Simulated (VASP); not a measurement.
# Y3Mg (Pm-3m) in VASP: single point with PBEsol

Aim: the single point of Y3Mg with PBEsol.

Everything below comes from runs of VASP 6.6.1. Logs are shortened: lines on timing, memory, paths and dates and some standing lists are left out, and cuts for length are marked.

**1. The cell of the first run**

The structure is cubic, space group Pm-3m (No. 221). Conventional cell: a = 4.946 Å, b = 4.946 Å, c = 4.946 Å, α = 90.00°, β = 90.00°, γ = 90.00°. Within 4.6 Å of Y (site symmetry 4/mmm) lie 8 Y at 3.50 Å and 4 Mg at 3.50 Å. Within 4.6 Å of Mg (site symmetry m-3m) lie 12 Y at 3.50 Å.

**2. Single point, PBEsol**

Contents of INCAR:

```
ALGO = Normal ; EDIFF = 1E-7
ENCUT = 520 ; GGA = PS
ISIF = 2 ; ISMEAR = 0
LASPH = True ; LCHARG = False
LREAL = False ; LWAVE = False
NBANDS = 26 ; NELM = 80
PREC = Accurate ; SIGMA = 0.1
```

Contents of KPOINTS:

```
k-points
0
Gamma
  8 8 8
```

Contents of POSCAR:

```
Y3Mg
1.0
    4.9459070000      0.0000000000      0.0000000000
    0.0000000000      4.9459070000      0.0000000000
    0.0000000000      0.0000000000      4.9459070000
Y Mg
3 1
Direct
    0.5000000000      0.5000000000      0.0000000000
    0.5000000000      0.0000000000      0.5000000000
    0.0000000000      0.5000000000      0.5000000000
    0.0000000000      0.0000000000      0.0000000000
```

Potentials or basis: VASP PAW PBE potentials, release 64 (Y_sv, Mg).

The run is started by

```bash
$ cat potpaw_PBE.64/Y_sv/POTCAR potpaw_PBE.64/Mg/POTCAR > POTCAR
$ mpirun -np 1 vasp_std > vasp.out
```

OUTCAR:

```text
EDIFF = 1E-7
   ENCUT = 520
   GGA = PS
   ISIF = 2
   ISMEAR = 0
   LASPH = True
   LREAL = False
   NELM = 80
   PREC = Accurate

 ion  position               nearest neighbor table
   1  0.500  0.500  0.000-   2 3.50   3 3.50   4 3.50   2 3.50   3 3.50   2 3.50   4 3.50   2 3.50
                             3 3.50   4 3.50   3 3.50   4 3.50
   2  0.500  0.000  0.500-   1 3.50   3 3.50   4 3.50   1 3.50   4 3.50   1 3.50   3 3.50   1 3.50
                             3 3.50   4 3.50   4 3.50   3 3.50
   3  0.000  0.500  0.500-   1 3.50   2 3.50   4 3.50   1 3.50   4 3.50   2 3.50   4 3.50   4 3.50
                             1 3.50   2 3.50   1 3.50   2 3.50
   4  0.000  0.000  0.000-   1 3.50   2 3.50   3 3.50   2 3.50   3 3.50   1 3.50   3 3.50   3 3.50
                             1 3.50   2 3.50   2 3.50   1 3.50

  LATTYP: Found a simple cubic cell.
 ALAT       =     4.9459070000

  Lattice vectors:

 A1 = (   4.9459070000,   0.0000000000,   0.0000000000)
 A2 = (   0.0000000000,   4.9459070000,   0.0000000000)
 A3 = (   0.0000000000,   0.0000000000,   4.9459070000)

Analysis of symmetry for initial positions (statically):
=====================================================================
 Subroutine PRICEL returns:
 Original cell was already a primitive cell.

 Routine SETGRP: Setting up the symmetry group for a
 simple cubic supercell.

 Subroutine GETGRP returns: Found 48 space group operations
 (whereof 48 operations were pure point group operations)
 out of a pool of 48 trial point group operations.

The static configuration has the point symmetry O_h .

Analysis of symmetry for dynamics (positions and initial velocities):
=====================================================================
 Subroutine PRICEL returns:
 Original cell was already a primitive cell.

 Routine SETGRP: Setting up the symmetry group for a
 simple cubic supercell.

 Subroutine GETGRP returns: Found 48 space group operations
 (whereof 48 operations were pure point group operations)
 out of a pool of 48 trial point group operations.

The dynamic configuration has the point symmetry O_h .

 Subroutine INISYM returns: Found 48 space group operations
 (whereof 48 operations are pure point group operations),
 and found     1 'primitive' translations

----------------------------------------------------------------------------------------

                                     Primitive cell

  volume of cell :     120.9868

  direct lattice vectors                    reciprocal lattice vectors
     4.945907000  0.000000000  0.000000000     0.202187384  0.000000000  0.000000000
     0.000000000  4.945907000  0.000000000     0.000000000  0.202187384  0.000000000
     0.000000000  0.000000000  4.945907000     0.000000000  0.000000000  0.202187384

  length of vectors
     4.945907000  4.945907000  4.945907000     0.202187384  0.202187384  0.202187384

  position of ions in fractional coordinates (direct lattice)
     0.500000000  0.500000000  0.000000000
     0.500000000  0.000000000  0.500000000
     0.000000000  0.500000000  0.500000000
     0.000000000  0.000000000  0.000000000

  ion indices of the primitive-cell ions
   primitive index   ion index
                 1           1
                 2           2
                 3           3
                 4           4

----------------------------------------------------------------------------------------

 KPOINTS: k-points

Automatic generation of k-mesh.
 Grid dimensions read from file:
 generate k-points for:    8    8    8

 Generating k-lattice:

  Cartesian coordinates                     Fractional coordinates (reciprocal lattice)
     0.025273423  0.000000000  0.000000000     0.125000000  0.000000000  0.000000000
     0.000000000  0.025273423  0.000000000     0.000000000  0.125000000  0.000000000
     0.000000000  0.000000000  0.025273423     0.000000000  0.000000000  0.125000000

  Length of vectors
     0.025273423  0.025273423  0.025273423

  Shift w.r.t. Gamma in fractional coordinates (k-lattice)
     0.000000000  0.000000000  0.000000000

 Subroutine IBZKPT returns following result:
 ===========================================

 Found     35 irreducible k-points:

 Following reciprocal coordinates:
            Coordinates               Weight
  0.000000  0.000000  0.000000      1.000000
  0.125000  0.000000  0.000000      6.000000
  0.250000  0.000000  0.000000      6.000000
  0.375000  0.000000  0.000000      6.000000
  0.500000  0.000000  0.000000      3.000000
  0.125000  0.125000  0.000000     12.000000
[... 16 lines left out ...]
  0.375000  0.375000  0.125000     24.000000
  0.500000  0.375000  0.125000     24.000000
 [... further k-points ...]
   k-points           NKPTS =     35   k-points in BZ     NKDIM =     35   number of bands    NBANDS=     26
   number of dos      NEDOS =    301   number of ions     NIONS =      4
   total plane-waves  NPLWV =  64000
   dimension x,y,z NGX =    40 NGY =   40 NGZ =   40
   dimension x,y,z NGXF=    80 NGYF=   80 NGZF=   80
   ions per type =               3   1
   NGX,Y,Z   is equivalent  to a cutoff of  13.45, 13.45, 13.45 a.u.
   NGXF,Y,Z  is equivalent  to a cutoff of  26.89, 26.89, 26.89 a.u.
 SYSTEM =  unknown system
   PREC   = accura    normal or accurate (medium, high low for compatibility)
   ISTART =      0    job   : 0-new  1-cont  2-samecut
   ICHARG =      2    charge: 1-file 2-atom 10-const
   ISPIN  =      1    spin polarized calculation?
   LNONCOLLINEAR =      F non collinear calculations
   LSORBIT =      F    spin-orbit coupling
   LASPH  =      T    aspherical Exc in radial PAW
   ENCUT  =  520.0 eV  38.22 Ry    6.18 a.u.   9.20  9.20  9.20*2*pi/ulx,y,z
   NELM   =     80;   NELMIN=  2; NELMDL= -5     # of ELM steps
   EDIFF  = 0.1E-06   stopping-criterion for ELM
   LREAL  =      F    real-space projection
   EDIFFG = 0.1E-05   stopping-criterion for IOM
   NSW    =      0    number of steps for IOM
   IBRION =     -1    ionic relax: 0-MD 1-quasi-New 2-CG
   NFREE  =      0    steps in history (QN), initial steepest desc. (CG)
   ISIF   =      2    stress and relaxation
   ISYM   =      2    0-nonsym 1-usesym 2-fastsym
   POTIM  = 0.5000    time-step for ionic-motion
   TEBEG  =    0.0;   TEEND  =   0.0 temperature during run
   PSTRESS=    0.0 pullay stress
   NELECT =      35.0000    total number of electrons
   NUPDOWN=      -1.0000    fix difference up-down
   EMIN   =  10.00;   EMAX   =-10.00  energy-range for DOS
   EFERMI =   0.00;   METHOD = LEGACY
   ISMEAR =     0;   SIGMA  =   0.10  broadening in eV -4-tet -1-fermi 0-gaus
   EFERMI_NEDOS =   21; number of points for ismear=-14 and -15
   IALGO  =     38    algorithm
   IMIX   =      4    mixing-type and parameters
     AMIX     =   0.40;   BMIX     =  1.00
     AMIX_MAG =   1.60;   BMIX_MAG =  1.00
  volume/ion in A,a.u.               =      30.25       204.11
  Fermi-wavevector in a.u.,A,eV,Ry     =   1.082725  2.046054 15.950025  1.172294
  Thomas-Fermi vector in A             =   2.218774
   LORBIT       =      0    0 simple, 1 ext, 2 COOP (PROOUT), +10 PAW based schemes
   GGA     = PS    functional components
   LHFCALC =     F    Hartree Fock is set to
   AEXX    =    0.0000 exact exchange contribution
   IVDW    =     0    specifies the selected vdW correction
   LEPSILON=     F    determine dielectric tensor
   LRPA    =     F    only Hartree local field effects (RPA)
 non-spin polarized calculation
 Gauss-broadening in eV      SIGMA  =   0.10
  energy-cutoff  :      520.00
  volume of cell :      120.99
 maximum number of plane-waves:      3294
 NGX is ok and might be reduce to    40
   NGX = 19   NGY = 19   NGZ = 19

 number of electron      34.9999999 magnetization

 Free energy of the ion-electron system (eV)
  ---------------------------------------------------
  ext. energy  EPLUGINS =         0.00000000
  ---------------------------------------------------
  free energy    TOTEN  =       -22.09269644 eV

  energy without entropy =      -22.05469226  energy(sigma->0) =      -22.07369435

 E-fermi :   2.7608     XC(G=0):  -9.3540

 val. band max:        2.7598997297   @ k =   0.5000   0.3750   0.3750
 cond. band min:       2.7712283373   @ k =   0.3750   0.2500   0.1250
 fundamental gap:      0.0113286076
 Fermi energy:         2.7607728643

 k-point     1 :       0.0000    0.0000    0.0000
  band No.  band energies     occupation
      1     -39.9000      2.00000
      2     -39.8117      2.00000
      3     -39.8117      2.00000
      4     -20.1193      2.00000
      5     -20.1193      2.00000
      6     -20.1193      2.00000
[... 18 lines left out ...]
     25       5.6513      0.00000
     26       7.2295      0.00000

 k-point     2 :       0.1250    0.0000    0.0000
  band No.  band energies     occupation
      1     -39.8970      2.00000
      2     -39.8146      2.00000
      3     -39.8116      2.00000
      4     -20.1092      2.00000
      5     -20.1092      2.00000
      6     -20.1036      2.00000
[... 18 lines left out ...]
     25       5.8249      0.00000
     26       6.9245      0.00000

 k-point     3 :       0.2500    0.0000    0.0000
  band No.  band energies     occupation
      1     -39.8888      2.00000
      2     -39.8229      2.00000
      3     -39.8116      2.00000
      4     -20.0820      2.00000
      5     -20.0820      2.00000
      6     -20.0580      2.00000
[... 18 lines left out ...]
     25       5.9868      0.00000
     26       6.1410      0.00000

 k-point     4 :       0.3750    0.0000    0.0000
  band No.  band energies     occupation
      1     -39.8775      2.00000
      2     -39.8341      2.00000
      3     -39.8115      2.00000
      4     -20.0489      2.00000
      5     -20.0489      2.00000
      6     -19.9873      2.00000
[... 18 lines left out ...]
     25       5.8329      0.00000
     26       5.8330      0.00000
[... 496 lines left out ...]
      1     -39.8602      2.00000
      2     -39.8409      2.00000
      3     -39.8216      2.00000
      4     -20.1173      2.00000
      5     -20.0063      2.00000
      6     -19.9355      2.00000
[... 18 lines left out ...]
     25       5.6893      0.00000
     26       6.0740      0.00000

 k-point    23 :       0.3750    0.3750    0.1250
  band No.  band energies     occupation
      1     -39.8580      2.00000
      2     -39.8366      2.00000
      3     -39.8281      2.00000
      4     -20.1397      2.00000
      5     -20.0289      2.00000
      6     -19.9339      2.00000
[... 18 lines left out ...]
     25       5.4515      0.00000
     26       5.5948      0.00000

 k-point    24 :       0.5000    0.3750    0.1250
  band No.  band energies     occupation
      1     -39.8513      2.00000
      2     -39.8408      2.00000
      3     -39.8304      2.00000
      4     -20.1404      2.00000
      5     -20.0484      2.00000
      6     -19.9334      2.00000
[... 18 lines left out ...]
     25       5.3461      0.00000
     26       5.6325      0.00000

 [... further k-points ...]

------------------------ aborting loop because EDIFF is reached ----------------------------------------

  FORCE on cell =-STRESS in cart. coord.  units (eV):
  Direction    XX          YY          ZZ          XY          YZ          ZX
  --------------------------------------------------------------------------------------
  -------------------------------------------------------------------------------------
  Total       -1.4365031     -1.4365031     -1.4365031      0.0000000      0.0000000     -0.0000000
  in kB      -19.0230130    -19.0230130    -19.0230130      0.0000000      0.0000000     -0.0000000
  external PRESSURE =     -19.0230130 kB  Pullay stress =       0.0000000 kB

 VOLUME and BASIS-vectors are now :
 -----------------------------------------------------------------------------
  energy-cutoff  :      520.00
  volume of cell :      120.99
      direct lattice vectors                 reciprocal lattice vectors
     4.945907000  0.000000000  0.000000000     0.202187384  0.000000000  0.000000000
     0.000000000  4.945907000  0.000000000     0.000000000  0.202187384  0.000000000
     0.000000000  0.000000000  4.945907000     0.000000000  0.000000000  0.202187384

 POSITION                                       TOTAL-FORCE (eV/Angst)
 -----------------------------------------------------------------------------------
      2.47295      2.47295      0.00000         0.000000      0.000000      0.000000
      2.47295      0.00000      2.47295         0.000000      0.000000      0.000000
      0.00000      2.47295      2.47295         0.000000      0.000000      0.000000
      0.00000      0.00000      0.00000         0.000000      0.000000      0.000000
 -----------------------------------------------------------------------------------
    total drift:                                0.000000     -0.000000     -0.000000

  FREE ENERGIE OF THE ION-ELECTRON SYSTEM (eV)
  ---------------------------------------------------
  free  energy   TOTEN  =       -22.0926964371 eV

  energy  without entropy=      -22.0546922558  energy(sigma->0) =      -22.07369435
```

Run time: 2.6 min. Hardware: 1 thread of Oxide Virtual Turin-like, shared host; peak memory 0.28 GiB.

Results:

| Quantity | Value |
| --- | --- |
| Free energy | -22.0927 eV |
| Pressure | -1.9 GPa |
| Band gap on the k mesh | zero (an odd number of electrons rules out a gap without spin polarisation) |

Levels at points of the mesh, in eV from the Fermi level:
| k point | band 15 | band 16 | band 17 | band 18 | band 19 | band 20 |
| --- | --- | --- | --- | --- | --- | --- |
| (0.00, 0.00, 0.00) | -0.87 | -0.87 | -0.38 | -0.38 | -0.38 | 1.56 |
| (0.50, 0.00, 0.00) | -1.07 | -0.17 | -0.17 | 0.08 | 0.44 | 1.07 |
| (0.50, 0.50, 0.00) | -1.94 | -1.17 | -0.30 | 0.34 | 0.54 | 0.54 |
| (0.50, 0.50, 0.50) | -1.50 | -1.50 | 0.08 | 0.08 | 0.08 | 0.83 |

Caveat: the PAW data sets were made with another functional, which shifts forces and pressure a little.
